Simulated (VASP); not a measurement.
# LiIn3 (I4/mmm) in VASP: single point with PBEsol

Aim: the single point of LiIn3 with PBEsol.

Everything below comes from runs of VASP 6.6.1. Logs are shortened: lines on timing, memory, paths and dates and some standing lists are left out, and cuts for length are marked.

**1. Starting point**

It takes space group I4/mmm (No. 139, tetragonal). Conventional cell: a = 4.476 Å, b = 4.476 Å, c = 9.186 Å, α = 90.00°, β = 90.00°, γ = 90.00°. Around Li (site symmetry 4/mmm) lie 12 In at 3.17 to 3.21 Å. In (site symmetry -4m2) has 8 In at 3.17 to 3.21 Å and 4 Li at 3.21 Å as nearest neighbours. In (site symmetry 4/mmm) is surrounded by 4 Li at 3.17 Å and 8 In at 3.21 Å.

The cell comes from a database or a generator and needn't be the stable form of this composition.

**2. Single point, PBEsol**

The input, INCAR:

```
  PREC = Accurate
  ENCUT = 520
  EDIFF = 1E-7
  ISMEAR = -1
  SIGMA = 0.05
  LREAL = F
  LASPH = T
  NELM = 100
  ALGO = Fast
  ISIF = 2
  LWAVE = F
  LCHARG = T
  GGA = PS
  LELF = T
  LVHAR = T
  NBANDS = 29
```

The input, KPOINTS:

```
Automatic mesh
0
Gamma
  9 9 9
```

The input, POSCAR:

```
LiIn3
1.0
   -2.2380160000      2.2380160000      4.5929780000
    2.2380160000     -2.2380160000      4.5929780000
    2.2380160000      2.2380160000     -4.5929780000
Li In
1 3
Direct
    0.0000000000      0.0000000000      0.0000000000
    0.7500000000      0.2500000000      0.5000000000
    0.2500000000      0.7500000000      0.5000000000
    0.5000000000      0.5000000000      0.0000000000
```

Potentials or basis: VASP PAW PBE potentials, release 64 (Li_sv, In_d).

The run is started by

```sh
$ cat potpaw_PBE.64/Li_sv/POTCAR potpaw_PBE.64/In_d/POTCAR > POTCAR
$ mpirun -np 1 vasp_std > vasp.out
```

OUTCAR:

```text
PREC = Accurate
   ENCUT = 520
   EDIFF = 1E-7
   ISMEAR = -1
   LREAL = F
   LASPH = T
   NELM = 100
   ISIF = 2
   GGA = PS

 ion  position               nearest neighbor table
   1  0.000  0.000  0.000-   4 3.17   4 3.17   4 3.17   4 3.17   3 3.21   2 3.21   3 3.21   3 3.21
                             2 3.21   2 3.21   3 3.21   2 3.21
   2  0.750  0.250  0.500-   3 3.17   3 3.17   3 3.17   3 3.17   4 3.21   1 3.21   4 3.21   1 3.21
                             4 3.21   4 3.21   1 3.21   1 3.21
   3  0.250  0.750  0.500-   2 3.17   2 3.17   2 3.17   2 3.17   4 3.21   1 3.21   4 3.21   4 3.21
                             1 3.21   1 3.21   4 3.21   1 3.21
   4  0.500  0.500  0.000-   1 3.17   1 3.17   1 3.17   1 3.17   3 3.21   2 3.21   3 3.21   2 3.21
                             3 3.21   3 3.21   2 3.21   2 3.21

  LATTYP: Found a body centered tetragonal cell.
 ALAT       =     4.4760320000
 C/A-ratio  =     2.0522543181

  Lattice vectors:

 A1 = (  -2.2380160000,   2.2380160000,   4.5929780000)
 A2 = (   2.2380160000,  -2.2380160000,   4.5929780000)
 A3 = (   2.2380160000,   2.2380160000,  -4.5929780000)

Analysis of symmetry for initial positions (statically):
=====================================================================
 Subroutine PRICEL returns:
 Original cell was already a primitive cell.

 Routine SETGRP: Setting up the symmetry group for a
 body centered tetragonal supercell.

 Subroutine GETGRP returns: Found 16 space group operations
 (whereof 16 operations were pure point group operations)
 out of a pool of 16 trial point group operations.

The static configuration has the point symmetry D_4h.

Analysis of symmetry for dynamics (positions and initial velocities):
=====================================================================
 Subroutine PRICEL returns:
 Original cell was already a primitive cell.

 Routine SETGRP: Setting up the symmetry group for a
 body centered tetragonal supercell.

 Subroutine GETGRP returns: Found 16 space group operations
 (whereof 16 operations were pure point group operations)
 out of a pool of 16 trial point group operations.

The dynamic configuration has the point symmetry D_4h.

 Subroutine INISYM returns: Found 16 space group operations
 (whereof 16 operations are pure point group operations),
 and found     1 'primitive' translations

----------------------------------------------------------------------------------------

                                     Primitive cell

  volume of cell :      92.0197

  direct lattice vectors                    reciprocal lattice vectors
    -2.238016000  2.238016000  4.592978000     0.000000000  0.223412165  0.108861832
     2.238016000 -2.238016000  4.592978000     0.223412165  0.000000000  0.108861832
     2.238016000  2.238016000 -4.592978000     0.223412165  0.223412165  0.000000000

  length of vectors
     5.577891908  5.577891908  5.577891908     0.248523427  0.248523427  0.315952514

  position of ions in fractional coordinates (direct lattice)
     0.000000000  0.000000000  0.000000000
     0.750000000  0.250000000  0.500000000
     0.250000000  0.750000000  0.500000000
     0.500000000  0.500000000  0.000000000

  ion indices of the primitive-cell ions
   primitive index   ion index
                 1           1
                 2           2
                 3           3
                 4           4

----------------------------------------------------------------------------------------

 KPOINTS: Automatic mesh

Automatic generation of k-mesh.
 Grid dimensions read from file:
 generate k-points for:    9    9    9

 Generating k-lattice:

  Cartesian coordinates                     Fractional coordinates (reciprocal lattice)
     0.000000000  0.024823574  0.012095759     0.111111111  0.000000000  0.000000000
     0.024823574  0.000000000  0.012095759     0.000000000  0.111111111  0.000000000
     0.024823574  0.024823574  0.000000000     0.000000000  0.000000000  0.111111111

  Length of vectors
     0.027613714  0.027613714  0.035105835

  Shift w.r.t. Gamma in fractional coordinates (k-lattice)
     0.000000000  0.000000000  0.000000000

 Subroutine IBZKPT returns following result:
 ===========================================

 Found     75 irreducible k-points:

 Following reciprocal coordinates:
            Coordinates               Weight
  0.000000  0.000000  0.000000      1.000000
  0.111111  0.000000 -0.000000      8.000000
  0.222222 -0.000000  0.000000      8.000000
  0.333333  0.000000 -0.000000      8.000000
  0.444444 -0.000000  0.000000      8.000000
  0.111111  0.111111 -0.000000      8.000000
[... 16 lines left out ...]
 -0.333333  0.333333  0.000000      4.000000
  0.444444  0.444444  0.000000      8.000000
 [... further k-points ...]
   k-points           NKPTS =     75   k-points in BZ     NKDIM =     75   number of bands    NBANDS=     29
   number of dos      NEDOS =    301   number of ions     NIONS =      4
   total plane-waves  NPLWV =  74088
   dimension x,y,z NGX =    42 NGY =   42 NGZ =   42
   dimension x,y,z NGXF=    84 NGYF=   84 NGZF=   84
   ions per type =               1   3
   NGX,Y,Z   is equivalent  to a cutoff of  12.52, 12.52, 12.52 a.u.
   NGXF,Y,Z  is equivalent  to a cutoff of  25.04, 25.04, 25.04 a.u.
 SYSTEM =  unknown system
   PREC   = accura    normal or accurate (medium, high low for compatibility)
   ISTART =      0    job   : 0-new  1-cont  2-samecut
   ICHARG =      2    charge: 1-file 2-atom 10-const
   ISPIN  =      1    spin polarized calculation?
   LNONCOLLINEAR =      F non collinear calculations
   LSORBIT =      F    spin-orbit coupling
   LASPH  =      T    aspherical Exc in radial PAW
   ENCUT  =  520.0 eV  38.22 Ry    6.18 a.u.  10.37 10.37 10.37*2*pi/ulx,y,z
   NELM   =    100;   NELMIN=  2; NELMDL= -5     # of ELM steps
   EDIFF  = 0.1E-06   stopping-criterion for ELM
   LREAL  =      F    real-space projection
   EDIFFG = 0.1E-05   stopping-criterion for IOM
   NSW    =      0    number of steps for IOM
   IBRION =     -1    ionic relax: 0-MD 1-quasi-New 2-CG
   NFREE  =      0    steps in history (QN), initial steepest desc. (CG)
   ISIF   =      2    stress and relaxation
   ISYM   =      2    0-nonsym 1-usesym 2-fastsym
   POTIM  = 0.5000    time-step for ionic-motion
   TEBEG  =    0.0;   TEEND  =   0.0 temperature during run
   PSTRESS=    0.0 pullay stress
   NELECT =      42.0000    total number of electrons
   NUPDOWN=      -1.0000    fix difference up-down
   EMIN   =  10.00;   EMAX   =-10.00  energy-range for DOS
   EFERMI =   0.00;   METHOD = LEGACY
   ISMEAR =    -1;   SIGMA  =   0.05  broadening in eV -4-tet -1-fermi 0-gaus
   EFERMI_NEDOS =   21; number of points for ismear=-14 and -15
   IALGO  =     68    algorithm
   IMIX   =      4    mixing-type and parameters
     AMIX     =   0.40;   BMIX     =  1.00
     AMIX_MAG =   1.60;   BMIX_MAG =  1.00
  volume/ion in A,a.u.               =      23.00       155.24
  Fermi-wavevector in a.u.,A,eV,Ry     =   1.260466  2.381935 21.616578  1.588774
  Thomas-Fermi vector in A             =   2.393974
   LORBIT       =      0    0 simple, 1 ext, 2 COOP (PROOUT), +10 PAW based schemes
   GGA     = PS    functional components
   LHFCALC =     F    Hartree Fock is set to
   AEXX    =    0.0000 exact exchange contribution
   IVDW    =     0    specifies the selected vdW correction
   LEPSILON=     F    determine dielectric tensor
   LRPA    =     F    only Hartree local field effects (RPA)
 non-spin polarized calculation
 RMM-DIIS sequential band-by-band and
  energy-cutoff  :      520.00
  volume of cell :       92.02
 maximum number of plane-waves:      2513
 NGX is ok and might be reduce to    42
   NGX = 21   NGY = 21   NGZ = 21

 number of electron      41.9999987 magnetization

 Free energy of the ion-electron system (eV)
  ---------------------------------------------------
  ext. energy  EPLUGINS =         0.00000000
  ---------------------------------------------------
  free energy    TOTEN  =       -11.59310051 eV

  energy without entropy =      -11.58222589  energy(sigma->0) =      -11.58766320

 E-fermi :   6.6471     XC(G=0): -10.0272

 val. band max:        6.6106837098   @ k =  -0.2222  -0.4444   0.1111
 cond. band min:       6.6555861617   @ k =   0.1111   0.0000  -0.0000
 fundamental gap:      0.0449024518
 Fermi energy:         6.6470812547

 k-point     1 :       0.0000    0.0000    0.0000
  band No.  band energies     occupation
      1     -39.6126      2.00000
      2      -8.1803      2.00000
      3      -8.0384      2.00000
      4      -8.0157      2.00000
      5      -7.9294      2.00000
      6      -7.9294      2.00000
[... 21 lines left out ...]
     28      12.2042      0.00000
     29      12.2042      0.00000

 k-point     2 :       0.1111    0.0000   -0.0000
  band No.  band energies     occupation
      1     -39.6126      2.00000
      2      -8.1610      2.00000
      3      -8.0363      2.00000
      4      -8.0022      2.00000
      5      -7.9559      2.00000
      6      -7.9410      2.00000
[... 21 lines left out ...]
     28      11.6014      0.00000
     29      11.9496      0.00000

 k-point     3 :       0.2222   -0.0000    0.0000
  band No.  band energies     occupation
      1     -39.6126      2.00000
      2      -8.1052      2.00000
      3      -8.0326      2.00000
      4      -7.9908      2.00000
      5      -7.9646      2.00000
      6      -7.9355      2.00000
[... 21 lines left out ...]
     28      11.4239      0.00000
     29      12.7011      0.00000

 k-point     4 :       0.3333    0.0000   -0.0000
  band No.  band energies     occupation
      1     -39.6125      2.00000
      2      -8.0287      2.00000
      3      -8.0245      2.00000
      4      -8.0079      2.00000
      5      -7.9173      2.00000
      6      -7.9018      2.00000
[... 597 lines left out ...]
     28      14.4840      0.00000
     29      15.4460      0.00000

 k-point    23 :      -0.3333    0.3333    0.0000
  band No.  band energies     occupation
      1     -39.6125      2.00000
      2      -8.0496      2.00000
      3      -7.9857      2.00000
      4      -7.9697      2.00000
      5      -7.9159      2.00000
      6      -7.8811      2.00000
[... 21 lines left out ...]
     28      14.1086      0.00000
     29      14.5884      0.00000

 k-point    24 :       0.4444    0.4444    0.0000
  band No.  band energies     occupation
      1     -39.6125      2.00000
      2      -8.0174      2.00000
      3      -8.0165      2.00000
      4      -7.9976      2.00000
      5      -7.9518      2.00000
      6      -7.9326      2.00000
[... 21 lines left out ...]
     28      15.6844      0.00000
     29      15.9600      0.00000

 [... further k-points ...]
[... 5 lines left out ...]
  --------------------------------------------------------------------------------------
  -------------------------------------------------------------------------------------
  Total       -0.6120499     -0.6120499     -0.4561790      0.0000000      0.0000000      0.0000000
  in kB      -10.6565511    -10.6565511     -7.9426455      0.0000000      0.0000000      0.0000000
  external PRESSURE =      -9.7519159 kB  Pullay stress =       0.0000000 kB

 VOLUME and BASIS-vectors are now :
 -----------------------------------------------------------------------------
  energy-cutoff  :      520.00
  volume of cell :       92.02
      direct lattice vectors                 reciprocal lattice vectors
    -2.238016000  2.238016000  4.592978000     0.000000000  0.223412165  0.108861832
     2.238016000 -2.238016000  4.592978000     0.223412165  0.000000000  0.108861832
     2.238016000  2.238016000 -4.592978000     0.223412165  0.223412165  0.000000000

 POSITION                                       TOTAL-FORCE (eV/Angst)
 -----------------------------------------------------------------------------------
      0.00000      0.00000      0.00000         0.000000      0.000000      0.000000
      0.00000      2.23802      2.29649         0.000000     -0.000000     -0.000000
      2.23802      0.00000      2.29649        -0.000000     -0.000000     -0.000000
      0.00000      0.00000      4.59298         0.000000      0.000000      0.000000
 -----------------------------------------------------------------------------------
    total drift:                               -0.000000      0.000000      0.000000

  FREE ENERGIE OF THE ION-ELECTRON SYSTEM (eV)
  ---------------------------------------------------
  free  energy   TOTEN  =       -11.5931005054 eV

  energy  without entropy=      -11.5822258926  energy(sigma->0) =      -11.58766320
```

It took 7.2 min on 1 thread of Intel Xeon Platinum 8375C at 2.90GHz (Ice Lake), shared host; peak memory 0.36 GiB.

Results:

```yaml
Free_energy: -11.5931 eV
Band_gap_on_the_k_mesh: none (metal or under the smearing width)
```

Levels at points of the mesh, in eV from the Fermi level:
```tsv
k point	band 19	band 20	band 21	band 22	band 23	band 24
(0.00, 0.00, 0.00)	-1.62	-0.70	0.03	0.03	1.19	1.19
```

Caveat: the cutoff is under 1.25 times the usual one of these potentials, so pressure, stress and relaxed cells hold a basis-set (Pulay) error; the PAW data sets were made with another functional, which shifts forces and pressure a little.
